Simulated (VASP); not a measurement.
# HgPt (Pmmm) in VASP: further runs, part 2 of 2

VASP 6.6.1.

## Step 4: Single point, PBEsol (strain +0.0075 x Voigt [1, -1, 0, 0, 0, 0])

Input file INCAR:

```
PREC = Accurate
ENCUT = 520
EDIFF = 1E-6
ISMEAR = 0
SIGMA = 0.15
LREAL = False
LASPH = True
NELM = 80
ALGO = Fast
ISIF = 2
LWAVE = False
LCHARG = False
GGA = PS
NBANDS = 18
```

Input file KPOINTS:

```
Automatic mesh
0
Gamma
  16 16 12
```

Input file POSCAR:

```
HgPt
1.0
    2.9932825000      0.0000000000      0.0000000000
    0.0000000000      2.9487175000      0.0000000000
    0.0000000000      0.0000000000      3.8250000000
Hg Pt
1 1
Direct
    0.0000000000      0.0000000000      0.0000000000
    0.5000000000      0.5000000000      0.5000000000
```

Potentials or basis: VASP PAW PBE potentials, release 64 (Hg, Pt).

Command:

```
$ cat potpaw_PBE.64/Hg/POTCAR potpaw_PBE.64/Pt/POTCAR > POTCAR
$ mpirun -np 1 vasp_std > vasp.out
```

OUTCAR:

```text
PREC = Accurate
   ENCUT = 520
   EDIFF = 1E-6
   ISMEAR = 0
   LREAL = False
   LASPH = True
   NELM = 80
   ISIF = 2
   GGA = PS

 ion  position               nearest neighbor table
   1  0.000  0.000  0.000-   2 2.84   2 2.84   2 2.84   2 2.84   2 2.84   2 2.84   2 2.84   2 2.84

   2  0.500  0.500  0.500-   1 2.84   1 2.84   1 2.84   1 2.84   1 2.84   1 2.84   1 2.84   1 2.84

  LATTYP: Found a simple orthorhombic cell.
 ALAT       =     2.9487175000
 B/A-ratio  =     1.0151133501
 C/A-ratio  =     1.2971741104

  Lattice vectors:

 A1 = (   0.0000000000,  -2.9487175000,   0.0000000000)
 A2 = (   2.9932825000,   0.0000000000,   0.0000000000)
 A3 = (   0.0000000000,   0.0000000000,   3.8250000000)

Analysis of symmetry for initial positions (statically):
=====================================================================
 Subroutine PRICEL returns:
 Original cell was already a primitive cell.

 Routine SETGRP: Setting up the symmetry group for a
 simple orthorhombic supercell.

 Subroutine GETGRP returns: Found  8 space group operations
 (whereof  8 operations were pure point group operations)
 out of a pool of  8 trial point group operations.

The static configuration has the point symmetry D_2h.

Analysis of symmetry for dynamics (positions and initial velocities):
=====================================================================
 Subroutine PRICEL returns:
 Original cell was already a primitive cell.

 Routine SETGRP: Setting up the symmetry group for a
 simple orthorhombic supercell.

 Subroutine GETGRP returns: Found  8 space group operations
 (whereof  8 operations were pure point group operations)
 out of a pool of  8 trial point group operations.

The dynamic configuration has the point symmetry D_2h.

[... 107 lines left out ...]
   TEBEG  =    0.0;   TEEND  =   0.0 temperature during run
   PSTRESS=    0.0 pullay stress
   NELECT =      22.0000    total number of electrons
   NUPDOWN=      -1.0000    fix difference up-down
   EMIN   =  10.00;   EMAX   =-10.00  energy-range for DOS
   EFERMI =   0.00;   METHOD = LEGACY
   ISMEAR =     0;   SIGMA  =   0.15  broadening in eV -4-tet -1-fermi 0-gaus
   EFERMI_NEDOS =   21; number of points for ismear=-14 and -15
   IALGO  =     68    algorithm
   IMIX   =      4    mixing-type and parameters
     AMIX     =   0.40;   BMIX     =  1.00
     AMIX_MAG =   1.60;   BMIX_MAG =  1.00
  volume/ion in A,a.u.               =      16.88       113.91
  Fermi-wavevector in a.u.,A,eV,Ry     =   1.419313  2.682113 27.408261  2.014450
  Thomas-Fermi vector in A             =   2.540347
   LORBIT       =      0    0 simple, 1 ext, 2 COOP (PROOUT), +10 PAW based schemes
   GGA     = PS    functional components
   LHFCALC =     F    Hartree Fock is set to
   AEXX    =    0.0000 exact exchange contribution
   IVDW    =     0    specifies the selected vdW correction
   LEPSILON=     F    determine dielectric tensor
   LRPA    =     F    only Hartree local field effects (RPA)
 non-spin polarized calculation
 RMM-DIIS sequential band-by-band and
 Gauss-broadening in eV      SIGMA  =   0.15
  energy-cutoff  :      520.00
  volume of cell :       33.76
 maximum number of plane-waves:       928
 NGX is ok and might be reduce to    24
   NGX = 11   NGY = 11   NGZ = 15

 number of electron      21.9999996 magnetization

 Free energy of the ion-electron system (eV)
  ---------------------------------------------------
  ext. energy  EPLUGINS =         0.00000000
  ---------------------------------------------------
  free energy    TOTEN  =        -7.52507322 eV

  energy without entropy =       -7.51874436  energy(sigma->0) =       -7.52190879

 E-fermi :   7.3370     XC(G=0): -12.9486

 val. band max:        7.3276841208   @ k =   0.0625   0.1250   0.2500
 cond. band min:       7.3527681320   @ k =   0.3125   0.3125   0.4167
 fundamental gap:      0.0250840112
 Fermi energy:         7.3370456696

 k-point     1 :       0.0000    0.0000    0.0000
  band No.  band energies     occupation
      1      -3.3930      2.00000
      2      -1.4861      2.00000
      3      -1.2940      2.00000
      4       0.2019      2.00000
      5       0.2858      2.00000
      6       0.8963      2.00000
[... 481 lines left out ...]
      5       0.2996      2.00000
      6       0.5349      2.00000
[... 10 lines left out ...]
     17      21.8006      0.00000
     18      23.4548      0.00000

 [... further k-points ...]
[... 5 lines left out ...]
  --------------------------------------------------------------------------------------
  -------------------------------------------------------------------------------------
  Total        0.6470677      1.0451540      1.0526321      0.0000000      0.0000000      0.0000000
  in kB       30.7077517     49.5996435     49.9545300      0.0000000      0.0000000      0.0000000
  external PRESSURE =      43.4206417 kB  Pullay stress =       0.0000000 kB

 VOLUME and BASIS-vectors are now :
 -----------------------------------------------------------------------------
  energy-cutoff  :      520.00
  volume of cell :       33.76
      direct lattice vectors                 reciprocal lattice vectors
     2.993282500  0.000000000  0.000000000     0.334081397  0.000000000  0.000000000
     0.000000000  2.948717500  0.000000000     0.000000000  0.339130486  0.000000000
     0.000000000  0.000000000  3.825000000     0.000000000  0.000000000  0.261437908

 POSITION                                       TOTAL-FORCE (eV/Angst)
 -----------------------------------------------------------------------------------
      0.00000      0.00000      0.00000         0.000000      0.000000      0.000000
      1.49664      1.47436      1.91250         0.000000      0.000000      0.000000
 -----------------------------------------------------------------------------------
    total drift:                                0.000000      0.000000     -0.000000

  FREE ENERGIE OF THE ION-ELECTRON SYSTEM (eV)
  ---------------------------------------------------
  free  energy   TOTEN  =        -7.5250732200 eV

  energy  without entropy=       -7.5187443571  energy(sigma->0) =       -7.52190879
```

Wall time 88 s (1 thread of Intel Xeon 6975P-C (Granite Rapids), shared host); peak memory 0.44 GiB.

What came out:

```
Free energy            : -7.5251 eV
Pressure               : 4.3 GPa
Band gap on the k mesh : zero (bands 11 and 12 overlap by 3.94 eV)
```

Caveat: the cell differs from its parent crystal (strain +0.0075 x Voigt [1, -1, 0, 0, 0, 0]); the cell stands under pressure; the PAW data sets were made with another functional, which shifts forces and pressure a little; spin-orbit coupling is left out, which moves the levels of the heavy elements.

## Step 5: Overview

```tsv
cell	further INCAR settings	gap on the mesh (eV)	pressure (GPa)
a = 3.082, b = 2.860, c = 3.825 Å, 2 atoms	ALGO = Fast; EDIFF = 1e-06; NBANDS = 18	none	5.3
a = 3.038, b = 2.904, c = 3.825 Å, 2 atoms	ALGO = Fast; EDIFF = 1e-07; NBANDS = 18	none	4.7
a = 2.993, b = 2.949, c = 3.825 Å, 2 atoms	ALGO = Fast; EDIFF = 1e-06; NBANDS = 18	none	4.3
```

Alike in all rows: task single point; level PBEsol; potentials or basis VASP PAW PBE potentials, release 64 (Hg, Pt); no spin polarisation; k mesh 16 × 16 × 12; cutoff (eV) 520; smearing gaussian 0.15 eV.

Caveats: the cell stands under pressure; the PAW data sets were made with another functional, which shifts forces and pressure a little; spin-orbit coupling is left out, which moves the levels of the heavy elements.

Absolute energies hang on the potentials; compare differences alone.
